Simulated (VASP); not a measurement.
# BaTe in VASP: one cell, several levels of theory

Aim: gap, levels, forces and stress of the published phase of BaTe at fixed geometry. Runs: PBE, r2SCAN.

The runs shown are made with VASP 6.6.1. PAW datasets, plane waves. Calculated at 0 K for a non-magnetic cell.

## Step 1: Starting point

The cell comes from an earlier relaxation with r2SCAN in another program.

Space group Fm-3m (No. 225), cubic; conventional cell a = 7.065 Å, 44.08 Å³ an atom. Around Ba lie 6 Te at 3.53 Å; around Te lie 6 Ba at 3.53 Å.

Structure file:

```cif
data_structure
_symmetry_space_group_name_H-M 'Fm-3m'
_symmetry_Int_Tables_number 225
_cell_length_a 7.0648
_cell_length_b 7.0648
_cell_length_c 7.0648
_cell_angle_alpha 90.000
_cell_angle_beta 90.000
_cell_angle_gamma 90.000
_cell_volume 352.61
loop_
_atom_site_label
_atom_site_type_symbol
_atom_site_symmetry_multiplicity
_atom_site_Wyckoff_symbol
_atom_site_fract_x
_atom_site_fract_y
_atom_site_fract_z
_atom_site_occupancy
Ba1 Ba 4 a 0.00000 0.00000 0.00000 1
Te1 Te 4 b 0.50000 0.00000 0.00000 1
```

## Step 2: Single point with PBE

INCAR

```
ENCUT = 520.000000
SIGMA = 0.020000
EDIFF = 1.00e-07
GGA = PE
PREC = Accurate
IBRION = -1
ISIF = 2
ISMEAR = -1
NBANDS = 15
NELM = 120
NSW = 0
LASPH = .TRUE.
LCHARG = .FALSE.
LWAVE = .FALSE.
LREAL = .FALSE.
```

KPOINTS

```
KPOINTS created by Atomic Simulation Environment
0
Gamma
6 6 6
0 0 0
```

KPOINTS_OPT

```
special points
7
Reciprocal
0.0000000000 0.0000000000 0.0000000000 1
0.5000000000 0.0000000000 0.5000000000 1
0.6250000000 0.2500000000 0.6250000000 1
0.3750000000 0.3750000000 0.7500000000 1
0.5000000000 0.5000000000 0.5000000000 1
0.5000000000 0.2500000000 0.7500000000 1
0.0000000000 0.5000000000 0.5000000000 1
```

POSCAR

```
Ba Te
 1.0000000000000000
     0.0000000000000000    3.5323793129999999    3.5323793129999999
     3.5323793129999999    0.0000000000000000    3.5323793129999999
     3.5323793129999999    3.5323793129999999    0.0000000000000000
 Ba  Te
   1   1
Cartesian
  0.0000000000000000  0.0000000000000000  0.0000000000000000
  3.5323793129999999  3.5323793129999999  3.5323793129999999
```

The run uses the recommended PBE PAW datasets (16 valence electrons a neutral cell).

Run with:

```sh
> mpirun -np 1 vasp_std
```

Printed to the terminal (iteration lines stand in OSZICAR):

```text
POSCAR found type information on POSCAR BaTe
 POSCAR found :  2 types and       2 ions
 LDA part: xc-table for (Slater+PW92), standard interpolation
 POSCAR, INCAR and KPOINTS ok, starting setup
 FFT: planning ... GRIDC
 FFT: planning ... GRID_SOFT
 FFT: planning ... GRID
 WAVECAR not read
 entering main loop
 Start KPOINTS_OPT (optional k-point list driver)
k-point batch [1-7\7]
```

OSZICAR:

```text
N       E                     dE             d eps       ncg     rms          rms(c)
DAV:   1     0.795055007392E+02    0.79506E+02   -0.61936E+03   480   0.885E+02
DAV:   2    -0.389860482817E+01   -0.83404E+02   -0.76818E+02   648   0.157E+02
DAV:   3    -0.859405638273E+01   -0.46955E+01   -0.46610E+01   628   0.396E+01
DAV:   4    -0.873232973037E+01   -0.13827E+00   -0.13825E+00   672   0.653E+00
DAV:   5    -0.873457184781E+01   -0.22421E-02   -0.22421E-02   637   0.721E-01    0.358E+00
DAV:   6    -0.861805795292E+01    0.11651E+00   -0.13550E-01   592   0.182E+00    0.235E+00
DAV:   7    -0.862059169124E+01   -0.25337E-02   -0.11090E-01   593   0.184E+00    0.833E-01
DAV:   8    -0.862762465835E+01   -0.70330E-02   -0.15380E-02   508   0.825E-01    0.199E-01
DAV:   9    -0.862798330940E+01   -0.35865E-03   -0.85692E-04   648   0.186E-01    0.674E-02
DAV:  10    -0.862821731389E+01   -0.23400E-03   -0.42164E-04   508   0.139E-01    0.253E-02
DAV:  11    -0.862822984887E+01   -0.12535E-04   -0.42628E-05   636   0.361E-02    0.237E-02
DAV:  12    -0.862822526213E+01    0.45867E-05   -0.14570E-05   557   0.191E-02    0.123E-02
DAV:  13    -0.862822619692E+01   -0.93479E-06   -0.99029E-07   557   0.598E-03    0.194E-03
DAV:  14    -0.862822635558E+01   -0.15865E-06   -0.18625E-08   436   0.846E-04    0.446E-04
DAV:  15    -0.862822643163E+01   -0.76053E-07   -0.14004E-08   338   0.768E-04
   1 F= -.86282264E+01 E0= -.86282264E+01  d E =-.348236E-10
       N       E                     dE             ncg
DAV:   1    -0.401680778413E+01   -0.28084E+04      210
DAV:   2    -0.597598114412E+03   -0.59358E+03      280
DAV:   3    -0.631746229453E+03   -0.34148E+02      289
DAV:   4    -0.632747619661E+03   -0.10014E+01      247
DAV:   5    -0.632774405488E+03   -0.26786E-01      289
DAV:   6    -0.632775401634E+03   -0.99615E-03      254
DAV:   7    -0.632775440675E+03   -0.39041E-04      280
DAV:   8    -0.632775442283E+03   -0.16085E-05      178
DAV:   9    -0.632775442351E+03   -0.67856E-07      213
```

The lines after F= are the extra pass for the points of KPOINTS_OPT, at fixed density; their E is not a total energy.

Parts of OUTCAR:

```text
k-points           NKPTS =     16   k-points in BZ     NKDIM =     16   number of bands    NBANDS=     15

   NELECT =      16.0000    total number of electrons

   dimension x,y,z NGX =    40 NGY =   40 NGZ =   40
   dimension x,y,z NGXF=    80 NGYF=   80 NGZF=   80

  energy-cutoff  :      520.00
  volume of cell :       88.15
      direct lattice vectors                 reciprocal lattice vectors
     0.000000000  3.532379313  3.532379313    -0.141547653  0.141547653  0.141547653
     3.532379313  0.000000000  3.532379313     0.141547653 -0.141547653  0.141547653
     3.532379313  3.532379313  0.000000000     0.141547653  0.141547653 -0.141547653

 k-points in reciprocal lattice and weights: KPOINTS created by Atomic Simulation Env
   0.00000000  0.00000000  0.00000000       0.005
   0.16666667  0.00000000  0.00000000       0.037
   0.33333333  0.00000000  0.00000000       0.037
   0.50000000  0.00000000  0.00000000       0.019
   0.16666667  0.16666667  0.00000000       0.028
   0.33333333  0.16666667  0.00000000       0.111
   0.50000000  0.16666667  0.00000000       0.111
  -0.33333333  0.16666667  0.00000000       0.111
[... 8 more k-points ...]

 E-fermi :   2.4981

 k-point     1 :       0.0000    0.0000    0.0000
  band No.  band energies     occupation
      1     -24.9874      2.00000
      2     -10.1322      2.00000
      3     -10.1322      2.00000
      4     -10.1322      2.00000
      5      -7.3751      2.00000
      6       2.1058      2.00000
      7       2.1058      2.00000
      8       2.1058      2.00000
      9       4.9100      0.00000
     10       5.0473      0.00000
     11       5.0473      0.00000
     12       5.0473      0.00000
     13       5.6352      0.00000
     14       5.6352      0.00000
     15       9.0892      0.00000

 k-point     2 :       0.1667    0.0000    0.0000
  band No.  band energies     occupation
      1     -24.9846      2.00000
      2     -10.2355      2.00000
      3     -10.1349      2.00000
      4     -10.1349      2.00000
      5      -7.2037      2.00000
      6       1.3284      2.00000
      7       1.7483      2.00000
      8       1.7483      2.00000
      9       5.0751      0.00000
     10       5.3727      0.00000
     11       5.3727      0.00000
     12       5.9843      0.00000
     13       6.3612      0.00000
     14       6.3612      0.00000
     15       9.8798      0.00000

 k-point     3 :       0.3333    0.0000    0.0000
  band No.  band energies     occupation
      1     -24.9790      2.00000
      2     -10.4167      2.00000
      3     -10.1404      2.00000
      4     -10.1404      2.00000
      5      -6.8758      2.00000
      6       0.3350      2.00000
      7       1.2347      2.00000
      8       1.2347      2.00000
      9       5.4949      0.00000
     10       6.2049      0.00000
     11       6.2049      0.00000
     12       7.3288      0.00000
     13       7.9406      0.00000
     14       7.9406      0.00000
     15      10.0365      0.00000

 k-point     4 :       0.5000    0.0000    0.0000
  band No.  band energies     occupation
      1     -24.9761      2.00000
      2     -10.4978      2.00000
      3     -10.1431      2.00000
      4     -10.1431      2.00000
      5      -6.7150      2.00000
      6      -0.0567      2.00000
      7       1.0311      2.00000
      8       1.0311      2.00000
      9       6.2593      0.00000
     10       6.7935      0.00000
     11       6.9335      0.00000
     12       6.9335      0.00000
     13       8.9921      0.00000
     14       8.9921      0.00000
     15       9.3882      0.00000

 k-point     5 :       0.1667    0.1667    0.0000
  band No.  band energies     occupation
      1     -24.9837      2.00000
      2     -10.2265      2.00000
      3     -10.1506      2.00000
      4     -10.1506      2.00000
      5      -7.1880      2.00000
      6       1.0212      2.00000
      7       1.9142      2.00000
      8       1.9142      2.00000
      9       4.5782      0.00000
     10       5.4354      0.00000
     11       5.8140      0.00000
     12       5.8517      0.00000
     13       5.8517      0.00000
     14       7.5741      0.00000
     15      10.1227      0.00000

 k-point     6 :       0.3333    0.1667    0.0000
  band No.  band energies     occupation
      1     -24.9790      2.00000
      2     -10.3453      2.00000
      3     -10.1627      2.00000
      4     -10.1589      2.00000
      5      -6.9984      2.00000
      6       0.5365      2.00000
      7       1.4278      2.00000
      8       1.5706      2.00000
      9       4.6625      0.00000
     10       6.2102      0.00000
     11       6.4197      0.00000
     12       6.7796      0.00000
     13       6.8658      0.00000
     14       8.8386      0.00000
     15      10.0303      0.00000

 k-point     7 :       0.5000    0.1667    0.0000
  band No.  band energies     occupation
      1     -24.9752      2.00000
      2     -10.4399      2.00000
      3     -10.1777      2.00000
      4     -10.1592      2.00000
      5      -6.8279      2.00000
      6       0.2401      2.00000
      7       1.0652      2.00000
      8       1.1840      2.00000
      9       5.4304      0.00000
     10       6.8280      0.00000
     11       7.0893      0.00000
     12       7.2972      0.00000
     13       8.0608      0.00000
     14       8.8713      0.00000
     15       9.2574      0.00000

 k-point     8 :      -0.3333    0.1667    0.0000
  band No.  band energies     occupation
      1     -24.9762      2.00000
      2     -10.4244      2.00000
      3     -10.1906      2.00000
      4     -10.1435      2.00000
      5      -6.8369      2.00000
      6       0.2375      2.00000
      7       1.0808      2.00000
      8       1.2509      2.00000
      9       5.7761      0.00000
     10       6.3102      0.00000
     11       6.7028      0.00000
     12       7.0576      0.00000
     13       7.7317      0.00000
     14       9.3681      0.00000
     15      10.1234      0.00000

 k-point     9 :      -0.1667    0.1667    0.0000
  band No.  band energies     occupation
      1     -24.9809      2.00000
      2     -10.3241      2.00000
      3     -10.1714      2.00000
      4     -10.1314      2.00000
      5      -7.0227      2.00000
      6       0.6818      2.00000
      7       1.3195      2.00000
      8       1.6653      2.00000
      9       5.3446      0.00000
     10       5.5624      0.00000
     11       5.8173      0.00000
     12       6.3149      0.00000
     13       7.4814      0.00000
     14       7.8282      0.00000
     15      10.3003      0.00000

 k-point    10 :       0.3333    0.3333    0.0000
  band No.  band energies     occupation
      1     -24.9762      2.00000
      2     -10.3151      2.00000
      3     -10.1878      2.00000
      4     -10.1878      2.00000
      5      -7.0901      2.00000
      6       0.6335      2.00000
      7       1.7446      2.00000
      8       1.7446      2.00000
      9       3.9330      0.00000
     10       6.1878      0.00000
     11       6.2337      0.00000
     12       7.3213      0.00000
     13       7.3213      0.00000
     14       8.9046      0.00000
     15      10.0899      0.00000

 k-point    11 :       0.5000    0.3333    0.0000
  band No.  band energies     occupation
      1     -24.9734      2.00000
      2     -10.3308      2.00000
      3     -10.2289      2.00000
      4     -10.1909      2.00000
      5      -7.0577      2.00000
      6       0.8224      2.00000
      7       1.3057      2.00000
      8       1.5264      2.00000
      9       4.2501      0.00000
     10       6.9491      0.00000
     11       7.1129      0.00000
     12       7.3695      0.00000
     13       7.4958      0.00000
     14       7.8216      0.00000
     15       9.6863      0.00000

 k-point    12 :      -0.3333    0.3333    0.0000
  band No.  band energies     occupation
      1     -24.9734      2.00000
      2     -10.3544      2.00000
      3     -10.2643      2.00000
      4     -10.1689      2.00000
      5      -6.9276      2.00000
      6       0.5702      2.00000
      7       1.1283      2.00000
      8       1.2086      2.00000
      9       5.3132      0.00000
     10       6.6466      0.00000
     11       6.8742      0.00000
     12       6.9417      0.00000
     13       8.3201      0.00000
     14       8.5347      0.00000
     15       9.9835      0.00000

[... the tables of k-points 13 to 16 left out ...]

  Total        0.1660873      0.1660873      0.1660873      0.0000000      0.0000000      0.0000000
  in kB        3.0186660      3.0186660      3.0186660      0.0000000      0.0000000      0.0000000
  external PRESSURE =       3.0186660 kB  Pullay stress =       0.0000000 kB

 POSITION                                       TOTAL-FORCE (eV/Angst)
 -----------------------------------------------------------------------------------
      0.00000      0.00000      0.00000         0.000000     -0.000000     -0.000000
      3.53238      3.53238      3.53238        -0.000000      0.000000      0.000000
 -----------------------------------------------------------------------------------
    total drift:                                0.000000     -0.000000     -0.000000

  FREE ENERGIE OF THE ION-ELECTRON SYSTEM (eV)
  ---------------------------------------------------
  free  energy   TOTEN  =        -8.6282264316 eV

  energy  without entropy=       -8.6282264316  energy(sigma->0) =       -8.62822643
```

It took 44 s on 1 MPI rank of Intel Xeon Platinum 8488C, shared host; peak memory 0.25 GiB.

The levels at the points of KPOINTS_OPT are read from vasprun.xml.

Band energies at the special points (eV, zero at the top of v, the last band that the electrons fill by count):

```tsv
point	v−1	v	c	c+1
Γ	0.00	0.00	2.80	2.94
X	-0.38	-0.38	1.58	4.38
U	-1.05	-0.75	2.59	4.94
K	-1.05	-0.75	2.59	4.94
L	-1.07	-1.07	4.15	4.69
W	-0.93	-0.93	3.50	3.50
```

Gap with PBE: 1.58 eV, valence top at Γ, conduction bottom at X. Least direct gap: 1.96 eV. The pressure is 0.30 GPa; the forces vanish within 0.01 eV/Å.

(Continued in part 2 of 2.)
